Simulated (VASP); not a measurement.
# TlBi2: the relaxed cell at several levels of theory, part 2 of 2

How much does the relaxed cell of TlBi2 depend on the functional? The starting structure is a computed structure from the Materials Project. The first relaxation on each setting starts from this cell expanded by 3 % in volume.

VASP 6.6.1.

Results so far: PBEsol 30.54 Å³ an atom; LDA 29.73 Å³ an atom; PBE 32.51 Å³ an atom.

### 5. Relaxation with PBEsol + D3(BJ)

Level of this step: PBEsol with D3(BJ); plane waves and PAW (Bi_d, Tl_d) (VASP).

D3 with Becke-Johnson damping keeps a finite attraction at short range. This run starts from the cell of an earlier relaxation, which isn't shown; the restart sets up the plane waves anew.

The input, INCAR:

```
SYSTEM = TlBi2
PREC = Accurate
ENCUT = 450
EDIFF = 1E-06
NELM = 100
ISMEAR = 1
SIGMA = 0.15
LREAL = .FALSE.
ALGO = Normal
GGA = PS
IVDW = 12
NBANDS = 27
LORBIT = 11
LWAVE = .FALSE.
LCHARG = .FALSE.
KPAR = 2
IBRION = 2
NSW = 50
ISIF = 3
EDIFFG = -0.004
```

The input, POSCAR:

```
TlBi2
1.0
    5.5058660776      0.0000000000      0.0000000000
   -2.7529330388      4.7682198931      0.0000000000
    0.0000000000      0.0000000000      3.3097812572
Bi Tl
2 1
Direct
    0.3333333333      0.6666666667      0.5000000000
    0.6666666667      0.3333333333      0.5000000000
    0.0000000000      0.0000000000      0.0000000000
```

The input, KPOINTS:

```
Automatic mesh
0
Gamma
8 8 10
0 0 0
```

PAW data sets: Bi_d and Tl_d (PBE family, release 64).

Launch:

```console
$ mpirun -np 2 vasp_std
```

Output:

```text
[banner, memory and clock lines left out]
running    2 mpi-ranks, on    1 nodes
[...]
[... a notice as in an earlier step ...]

 LDA part: xc-table for (Slater+PW92), standard interpolation
 POSCAR, INCAR and KPOINTS ok, starting setup
[...]
entering main loop
       N       E                     dE             d eps       ncg     rms          rms(c)
DAV:   1     0.408476295809E+03    0.40848E+03   -0.20979E+04  3248   0.168E+03
DAV:   2     0.237257664300E+02   -0.38475E+03   -0.37835E+03  3286   0.462E+02
DAV:   3    -0.100986811066E+02   -0.33824E+02   -0.33347E+02  3807   0.152E+02
DAV:   4    -0.112790022721E+02   -0.11803E+01   -0.11736E+01  3732   0.289E+01
[...]
DAV:  10    -0.112801682276E+02   -0.12640E-06   -0.35900E-05  4216   0.656E-02    0.794E-03
DAV:  11    -0.112801672255E+02    0.10021E-05   -0.30118E-06  2792   0.185E-02    0.224E-03
DAV:  12    -0.112801667882E+02    0.43735E-06   -0.11244E-06  1791   0.101E-02
   1 F= -.12775718E+02 E0= -.12775594E+02  d E =-.127757E+02
[...]
DAV:   3    -0.112833686555E+02    0.31492E-03   -0.13198E-03  3628   0.423E-01    0.395E-02
DAV:   4    -0.112833655297E+02    0.31258E-05   -0.78938E-05  3336   0.540E-02    0.572E-03
DAV:   5    -0.112833649575E+02    0.57225E-06   -0.19287E-05  4080   0.431E-02    0.747E-03
DAV:   6    -0.112833641989E+02    0.75858E-06   -0.12535E-06  1938   0.122E-02
   2 F= -.12775729E+02 E0= -.12775601E+02  d E =-.108970E-04
 trial-energy change:   -0.000011  1 .order   -0.000011   -0.000087    0.000064
 step:   0.5736(harm=  0.5736)  dis= 0.00000  next Energy=   -12.775743 (dE=-0.248E-04)
[...]
N       E                     dE             d eps       ncg     rms          rms(c)
DAV:   1    -0.112824064299E+02    0.95853E-03   -0.99667E-03  3534   0.122E+00    0.105E-01
DAV:   2    -0.112820710945E+02    0.33534E-03   -0.66892E-04  3475   0.310E-01    0.406E-02
DAV:   3    -0.112820145183E+02    0.56576E-04   -0.24032E-04  3620   0.181E-01    0.168E-02
DAV:   4    -0.112820174121E+02   -0.28938E-05   -0.14488E-05  2902   0.231E-02    0.246E-03
DAV:   5    -0.112820173915E+02    0.20590E-07   -0.39725E-06  2846   0.209E-02
   3 F= -.12775740E+02 E0= -.12775614E+02  d E =-.222249E-04
[...]
reached required accuracy - stopping structural energy minimisation
```

Elapsed: 33 s, on 2 MPI ranks of Intel Xeon 6975P-C (Granite Rapids), shared host; peak memory 0.53 GiB.

From OUTCAR (step 5):

```text
 Edisp (eV)   -1.49236

 Edisp (eV)   -1.49372

  Total       0.00134     0.00134     0.00459     0.00000     0.00000     0.00000
  in kB       0.02466     0.02466     0.08451     0.00000     0.00000     0.00000
  external pressure =        0.04 kB  Pullay stress =        0.00 kB

 POSITION                                       TOTAL-FORCE (eV/Angst)
 -----------------------------------------------------------------------------------
     -0.00000      3.18005      1.65554        -0.000000      0.000000      0.000000
      2.75400      1.59002      1.65554         0.000000      0.000000     -0.000000
      0.00000      0.00000     -0.00000         0.000000      0.000000     -0.000000
 -----------------------------------------------------------------------------------
    total drift:                               -0.000000      0.000000      0.000000

  FREE ENERGIE OF THE ION-ELECTRON SYSTEM (eV)
  ---------------------------------------------------
  free  energy   TOTEN  =       -12.7757403955 eV

  energy  without entropy=      -12.7753620317  energy(sigma->0) =      -12.77561427

[... 2 parts as in an earlier step ...]

[... 2 further parts left out ...]
[key lines of the parts left out:]
E-fermi :   7.8997
```

With PBEsol + D3(BJ) the relaxed cell holds 28.998 Å³ an atom, -9.17 % against the starting cell, with a = 5.508 Å and c = 3.311 Å. That is -5.05 % from PBEsol.

### 6. Relaxation with r2SCAN

r2SCAN adds the kinetic-energy density, costs more than a GGA and is run with LASPH.

INCAR, as its differences from that of step 5:

```diff
@@ -9,4 +9,4 @@
 ALGO = Normal
-GGA = PS
-IVDW = 12
+METAGGA = R2SCAN
+LASPH = .TRUE.
 NBANDS = 27
```

The input, POSCAR:

```
TlBi2
1.0
    5.7651896096      0.0000000000      0.0000000000
   -2.8825948048      4.9928006596      0.0000000000
    0.0000000000      0.0000000000      3.4273593058
Bi Tl
2 1
Direct
    0.3333333333      0.6666666667      0.5000000000
    0.6666666667      0.3333333333      0.5000000000
    0.0000000000      0.0000000000      0.0000000000
```

KPOINTS is that of step 5.

Launch:

```console
$ mpirun -np 2 vasp_std
```

Output:

```text
[banner, memory and clock lines left out]
running    2 mpi-ranks, on    1 nodes
[...]
[... a notice as in an earlier step ...]

 LDA part: xc-table for (None), standard interpolation
 POSCAR, INCAR and KPOINTS ok, starting setup
[...]
entering main loop
       N       E                     dE             d eps       ncg     rms          rms(c)
DAV:   1     0.241249866524E+03    0.24125E+03   -0.21185E+04  3243   0.165E+03
DAV:   2    -0.144931497612E+03   -0.38618E+03   -0.38004E+03  3281   0.458E+02
DAV:   3    -0.179427538690E+03   -0.34496E+02   -0.33927E+02  3799   0.155E+02
DAV:   4    -0.180699910889E+03   -0.12724E+01   -0.12677E+01  3805   0.303E+01
[...]
DAV:  11    -0.170098305562E+03   -0.48063E-04   -0.11664E-04  4144   0.939E-02    0.306E-02
DAV:  12    -0.170098301203E+03    0.43588E-05   -0.70739E-05  3852   0.798E-02    0.688E-03
DAV:  13    -0.170098301383E+03   -0.18041E-06   -0.19079E-06  2736   0.101E-02
   1 F= -.17009830E+03 E0= -.17009760E+03  d E =-.170098E+03
[... from here on, the cycles between the ionic steps are left out ...]
   2 F= -.17011155E+03 E0= -.17011062E+03  d E =-.132486E-01
   3 F= -.17011193E+03 E0= -.17011106E+03  d E =-.136242E-01
   4 F= -.17011192E+03 E0= -.17011105E+03  d E =-.136230E-01
   5 F= -.17011225E+03 E0= -.17011124E+03  d E =-.322967E-03
   6 F= -.17011225E+03 E0= -.17011122E+03  d E =-.329952E-03
   7 F= -.17011225E+03 E0= -.17011122E+03  d E =-.330131E-03
   8 F= -.17011225E+03 E0= -.17011121E+03  d E =-.329716E-03
   9 F= -.17011226E+03 E0= -.17011122E+03  d E =-.433643E-05
 trial-energy change:   -0.000004  1 .order   -0.000006   -0.000009   -0.000004
 step:   1.6734(harm=  1.6734)  dis= 0.00000  next Energy=  -170.112262 (dE=-0.743E-05)
 reached required accuracy - stopping structural energy minimisation
```

Wall time 5.5 min (2 MPI ranks); peak memory 0.54 GiB; 11 min of CPU time.

OUTCAR, selected parts (step 6):

```text
  Total        0.0071399      0.0071399     -0.0029554     -0.0000000      0.0000000     -0.0000000
  in kB        0.1192121      0.1192121     -0.0493455     -0.0000000      0.0000000     -0.0000000
  external PRESSURE =       0.0630262 kB  Pullay stress =       0.0000000 kB

 POSITION                                       TOTAL-FORCE (eV/Angst)
 -----------------------------------------------------------------------------------
     -0.00000      3.28147      1.71501        -0.000000      0.000000      0.000000
      2.84184      1.64074      1.71501         0.000000     -0.000000     -0.000000
      0.00000      0.00000      0.00000        -0.000000     -0.000000      0.000000
 -----------------------------------------------------------------------------------
    total drift:                               -0.000000      0.000000      0.000000

  FREE ENERGIE OF THE ION-ELECTRON SYSTEM (eV)
  ---------------------------------------------------
  free  energy   TOTEN  =      -170.1122584451 eV

  energy  without entropy=     -170.1091550609  energy(sigma->0) =     -170.11122398

[... 2 parts as in an earlier step ...]

[... 2 further parts left out ...]
[key lines of the parts left out:]
E-fermi :   6.9024
```

Logs of long relaxations may skip ionic steps without a mark.

With r2SCAN the relaxed cell holds 31.986 Å³ an atom, +0.19 % against the starting cell, with a = 5.684 Å and c = 3.430 Å. That is +4.74 % from PBEsol.

### 7. Relaxation with r2SCAN + rVV10

rVV10 adds a nonlocal correlation energy for dispersion. This run starts from the cell of an earlier relaxation, which isn't shown; the restart sets up the plane waves anew.

INCAR, as its differences from that of step 6:

```diff
@@ -10,2 +10,6 @@
 METAGGA = R2SCAN
+LUSE_VDW = .TRUE.
+IVDW_NL = 2
+BPARAM = 11.95
+CPARAM = 0.0093
 LASPH = .TRUE.
```

The input, POSCAR:

```
TlBi2
1.0
    5.6480924287      0.0000000000      0.0000000000
   -2.8240462144      4.8913915263      0.0000000000
    0.0000000000      0.0000000000      3.4037366990
Bi Tl
2 1
Direct
    0.3333333333      0.6666666667      0.5000000000
    0.6666666667      0.3333333333      0.5000000000
    0.0000000000      0.0000000000      0.0000000000
```

KPOINTS is that of step 6.

Launch:

```console
$ mpirun -np 2 vasp_std
```

Output:

```text
[banner, memory and clock lines left out]
running    2 mpi-ranks, on    1 nodes
[...]
|                                                                             |
|               ----> ADVICE to this user running VASP <----                  |
|                                                                             |
|     You have switched on vdW-DFT.                                           |
|     This routine was written and supplied by Jiri Klimes. We recommend      |
|     that you carefully read and cite the following publications:            |
|       J. Klimes, D.R. Bowler, A. Michelides                                 |
|          J. Phys.: Cond Matt. 22 022201 (2010)                              |
|       J. Klimes, D.R. Bowler, A. Michelides                                 |
|          Phys. Rev. B. 83, 195131 (2011)                                    |
|     and references therein.                                                 |
|                                                                             |

[...]
DAV:   9    -0.168984395747E+03    0.87778E-03   -0.48937E-03  3419   0.598E-01    0.144E-01
Total rVV10 correction in eV:      1.1215204    47.0465823
Total rVV10 correction in eV:      1.1215204    47.0465823
DAV:  10    -0.168984277125E+03    0.11862E-03   -0.16157E-03  3724   0.428E-01    0.212E-02
Total rVV10 correction in eV:      1.1213878    47.0465823
Total rVV10 correction in eV:      1.1213878    47.0465823
DAV:  11    -0.168984315933E+03   -0.38809E-04   -0.10209E-04  4122   0.887E-02    0.304E-02
Total rVV10 correction in eV:      1.1214447    47.0465823
Total rVV10 correction in eV:      1.1214447    47.0465823
DAV:  12    -0.168984311171E+03    0.47626E-05   -0.57762E-05  3859   0.724E-02    0.517E-03
Total rVV10 correction in eV:      1.1214523    47.0465823
Total rVV10 correction in eV:      1.1214523    47.0465823
DAV:  13    -0.168984311550E+03   -0.37976E-06   -0.19884E-06  2597   0.119E-02
Total rVV10 correction in eV:      1.1214316    47.0465823
Total rVV10 correction in eV:      1.1214316    47.0465823
Total rVV10 correction in eV:      1.1214457    47.0465823
Total rVV10 correction in eV:      1.1214457    47.0465823
   1 F= -.16898431E+03 E0= -.16898340E+03  d E =-.168984E+03
[...]
reached required accuracy - stopping structural energy minimisation
```

Elapsed: 99 s, on 2 MPI ranks; peak memory 0.81 GiB.

Parts of OUTCAR (step 7):

```text
  Total       -0.0047758     -0.0047758     -0.0101011      0.0000000      0.0000000     -0.0000000
  in kB       -0.0813704     -0.0813704     -0.1721037      0.0000000      0.0000000     -0.0000000
  external PRESSURE =      -0.1116148 kB  Pullay stress =       0.0000000 kB

 POSITION                                       TOTAL-FORCE (eV/Angst)
 -----------------------------------------------------------------------------------
     -0.00000      3.26093      1.70187         0.000000      0.000000     -0.000000
      2.82405      1.63046      1.70187        -0.000000      0.000000      0.000000
      0.00000      0.00000      0.00000         0.000000      0.000000      0.000000
 -----------------------------------------------------------------------------------
    total drift:                               -0.000000      0.000000      0.000000

  FREE ENERGIE OF THE ION-ELECTRON SYSTEM (eV)
  ---------------------------------------------------
  free  energy   TOTEN  =      -168.9843115504 eV

  energy  without entropy=     -168.9815780908  energy(sigma->0) =     -168.98340040

[... 2 parts as in an earlier step ...]

[... 2 further parts left out ...]
[key lines of the parts left out:]
E-fermi :   7.1037
```

With r2SCAN + rVV10 the relaxed cell holds 31.345 Å³ an atom, -1.82 % against the starting cell, with a = 5.648 Å and c = 3.404 Å. That is +2.64 % from PBEsol.

### 8. Relaxation with optB86b-vdW

optB86b-vdW pairs nonlocal correlation with a less repulsive exchange of B86b form. This run starts from the cell of an earlier relaxation, which isn't shown; the restart sets up the plane waves anew.

INCAR, as its differences from that of step 7:

```diff
@@ -9,7 +9,7 @@
 ALGO = Normal
-METAGGA = R2SCAN
+GGA = MK
+AGGAC = 0
 LUSE_VDW = .TRUE.
-IVDW_NL = 2
-BPARAM = 11.95
-CPARAM = 0.0093
+PARAM1 = 0.1234
+PARAM2 = 1
 LASPH = .TRUE.
```

The input, POSCAR:

```
TlBi2
1.0
    5.6533826769      0.0000000000      0.0000000000
   -2.8266913385      4.8959730156      0.0000000000
    0.0000000000      0.0000000000      3.4060716074
Bi Tl
2 1
Direct
    0.3333333333      0.6666666667      0.5000000000
    0.6666666667      0.3333333333      0.5000000000
    0.0000000000      0.0000000000      0.0000000000
```

KPOINTS is that of step 7.

Launch:

```console
$ mpirun -np 2 vasp_std
```

Output:

```text
[banner, memory and clock lines left out]
running    2 mpi-ranks, on    1 nodes
[...]
[... a notice as in an earlier step ...]

 [... a notice as in an earlier step ...]

 LDA part: xc-table for (Slater+PW92), standard interpolation
 POSCAR, INCAR and KPOINTS ok, starting setup
[...]
entering main loop
       N       E                     dE             d eps       ncg     rms          rms(c)
DAV:   1     0.413603983995E+03    0.41360E+03   -0.20827E+04  3240   0.164E+03
DAV:   2     0.342621678954E+02   -0.37934E+03   -0.37332E+03  3272   0.455E+02
DAV:   3     0.628712318210E+00   -0.33633E+02   -0.33091E+02  3748   0.151E+02
DAV:   4    -0.580987528146E+00   -0.12097E+01   -0.12053E+01  3652   0.295E+01
[...]
DAV:   9    -0.602798567506E+00   -0.11938E-04   -0.21909E-04  4057   0.932E-02    0.213E-02
DAV:  10    -0.602807009574E+00   -0.84421E-05   -0.42911E-05  3660   0.660E-02    0.696E-03
DAV:  11    -0.602806207768E+00    0.80181E-06   -0.26427E-06  2673   0.153E-02
   1 F= -.60280621E+00 E0= -.60222307E+00  d E =-.602806E+00
[...]
reached required accuracy - stopping structural energy minimisation
```

Run time: 41 s. Hardware: 2 MPI ranks; peak memory 0.96 GiB; 80 s of CPU time.

Parts of OUTCAR (step 8):

```text
  Total       -0.0006254     -0.0006254     -0.0065250      0.0000000      0.0000000      0.0000000
  in kB       -0.0106289     -0.0106289     -0.1108899      0.0000000      0.0000000      0.0000000
  external PRESSURE =      -0.0440492 kB  Pullay stress =       0.0000000 kB

 POSITION                                       TOTAL-FORCE (eV/Angst)
 -----------------------------------------------------------------------------------
     -0.00000      3.26398      1.70304         0.000000     -0.000000      0.000000
      2.82669      1.63199      1.70304         0.000000      0.000000     -0.000000
      0.00000      0.00000      0.00000        -0.000000      0.000000     -0.000000
 -----------------------------------------------------------------------------------
    total drift:                               -0.000000      0.000000      0.000000

  FREE ENERGIE OF THE ION-ELECTRON SYSTEM (eV)
  ---------------------------------------------------
  free  energy   TOTEN  =        -0.6028062078 eV

  energy  without entropy=       -0.6010567955  energy(sigma->0) =       -0.60222307

[... 2 parts as in an earlier step ...]

[... 2 further parts left out ...]
[key lines of the parts left out:]
E-fermi :   7.0137
```

With optB86b-vdW the relaxed cell holds 31.425 Å³ an atom, -1.57 % against the starting cell, with a = 5.653 Å and c = 3.406 Å. That is +2.90 % from PBEsol.

### 9. Relaxation with AM05

AM05 is built from the electron gas and the surface model, and does well on lattice constants. This run starts from the cell of an earlier relaxation, which isn't shown; the restart sets up the plane waves anew.

INCAR, as its differences from that of step 8:

```diff
@@ -9,8 +9,3 @@
 ALGO = Normal
-GGA = MK
-AGGAC = 0
-LUSE_VDW = .TRUE.
-PARAM1 = 0.1234
-PARAM2 = 1
-LASPH = .TRUE.
+GGA = AM
 NBANDS = 27
```

The input, POSCAR:

```
TlBi2
1.0
    5.6109455643      0.0000000000      0.0000000000
   -2.8054727821      4.8592213979      0.0000000000
    0.0000000000      0.0000000000      3.3787487048
Bi Tl
2 1
Direct
    0.3333333333      0.6666666667      0.5000000000
    0.6666666667      0.3333333333      0.5000000000
    0.0000000000      0.0000000000      0.0000000000
```

KPOINTS is that of step 8.

Launch:

```console
$ mpirun -np 2 vasp_std
```

Output:

```text
[... set-up lines as in an earlier step ...]
 entering main loop
       N       E                     dE             d eps       ncg     rms          rms(c)
DAV:   1     0.402280831641E+03    0.40228E+03   -0.20888E+04  3240   0.166E+03
DAV:   2     0.236904142501E+02   -0.37859E+03   -0.37286E+03  3271   0.453E+02
DAV:   3    -0.922516725956E+01   -0.32916E+02   -0.32454E+02  3836   0.150E+02
DAV:   4    -0.103806438727E+02   -0.11555E+01   -0.11510E+01  3815   0.285E+01
[...]
DAV:   9    -0.103971298748E+02   -0.16449E-04   -0.18028E-04  4011   0.878E-02    0.191E-02
DAV:  10    -0.103971343017E+02   -0.44269E-05   -0.27931E-05  3813   0.560E-02    0.662E-03
DAV:  11    -0.103971337804E+02    0.52129E-06   -0.17223E-06  2299   0.121E-02
   1 F= -.10397134E+02 E0= -.10396751E+02  d E =-.103971E+02
[...]
reached required accuracy - stopping structural energy minimisation
```

It took 16 s on 2 MPI ranks; peak memory 0.49 GiB.

Parts of OUTCAR (step 9):

```text
  Total        0.0027664      0.0027664      0.0030983      0.0000000      0.0000000      0.0000000
  in kB        0.0481132      0.0481132      0.0538866      0.0000000      0.0000000      0.0000000
  external PRESSURE =       0.0500377 kB  Pullay stress =       0.0000000 kB

 POSITION                                       TOTAL-FORCE (eV/Angst)
 -----------------------------------------------------------------------------------
     -0.00000      3.23948      1.68937        -0.000000      0.000000     -0.000000
      2.80547      1.61974      1.68937         0.000000     -0.000000      0.000000
      0.00000      0.00000      0.00000         0.000000      0.000000     -0.000000
 -----------------------------------------------------------------------------------
    total drift:                               -0.000000      0.000000      0.000000

  FREE ENERGIE OF THE ION-ELECTRON SYSTEM (eV)
  ---------------------------------------------------
  free  energy   TOTEN  =       -10.3971337804 eV

  energy  without entropy=      -10.3959842466  energy(sigma->0) =      -10.39675060

[... 2 parts as in an earlier step ...]

[... 2 further parts left out ...]
[key lines of the parts left out:]
E-fermi :   7.2689
```

With AM05 the relaxed cell holds 30.707 Å³ an atom, -3.82 % against the starting cell, with a = 5.611 Å and c = 3.379 Å. That is +0.55 % from PBEsol.

### 10. Comparison

```csv
level,volume (Å³/atom),against the starting cell (%),a (Å),c (Å),pressure left (GPa),core minutes
PBEsol,30.54,-4.35,5.6014,3.3717,0.0,5.03
LDA,29.726,-6.89,5.5523,3.3403,-0.01,3.5
PBE,32.51,1.83,5.716,3.4469,0.01,1.87
PBEsol + D3(BJ),28.998,-9.17,5.508,3.3111,0.0,3.87
r2SCAN,31.986,0.19,5.6837,3.43,0.01,11.1
r2SCAN + rVV10,31.345,-1.82,5.6481,3.4037,-0.01,14.6
optB86b-vdW,31.425,-1.57,5.6534,3.4061,0.0,10.3
AM05,30.707,-3.82,5.6109,3.3787,0.01,3.45
```

Core minutes are wall time times ranks, summed over the relaxations behind a row (those for a bulk modulus apart), on shared hosts.

### 11. Results

```
volume, PBEsol          : 30.54 Å³/atom
volume, LDA             : 29.73 Å³/atom
volume, PBE             : 32.51 Å³/atom
volume, PBEsol + D3(BJ) : 29.00 Å³/atom
volume, r2SCAN          : 31.99 Å³/atom
volume, r2SCAN + rVV10  : 31.35 Å³/atom
volume, optB86b-vdW     : 31.43 Å³/atom
volume, AM05            : 30.71 Å³/atom
```

Across 8 levels the volume of TlBi2 spans 12.1 %, from 29.00 Å³ an atom (PBEsol + D3(BJ)) to 32.51 Å³ (PBE). Adding D3(BJ) to PBEsol changes the volume by -5.0 %. Adding rVV10 to r2SCAN changes the volume by -2.0 %. LASPH is on in some of these runs and off in others, which adds a little to the differences. Spin-orbit coupling is left out of all runs, which can matter with elements this heavy. All runs keep the symmetry of the start, so they can't find a distortion of lower symmetry. Further runs on this material are not shown.

[Lines on the potential files, build, host, timing and source positions are cut from VASP's logs without a mark.]

[Logs are printed without paths, hosts, clocks, repeated set-up lines and the standing remarks that a program may print on its own settings, such as how far it seeks lower states.]

[Hosts, paths, dates, database ids (printed as entryN), source tags and the programs' standing remarks are cut or masked in the printed files.]
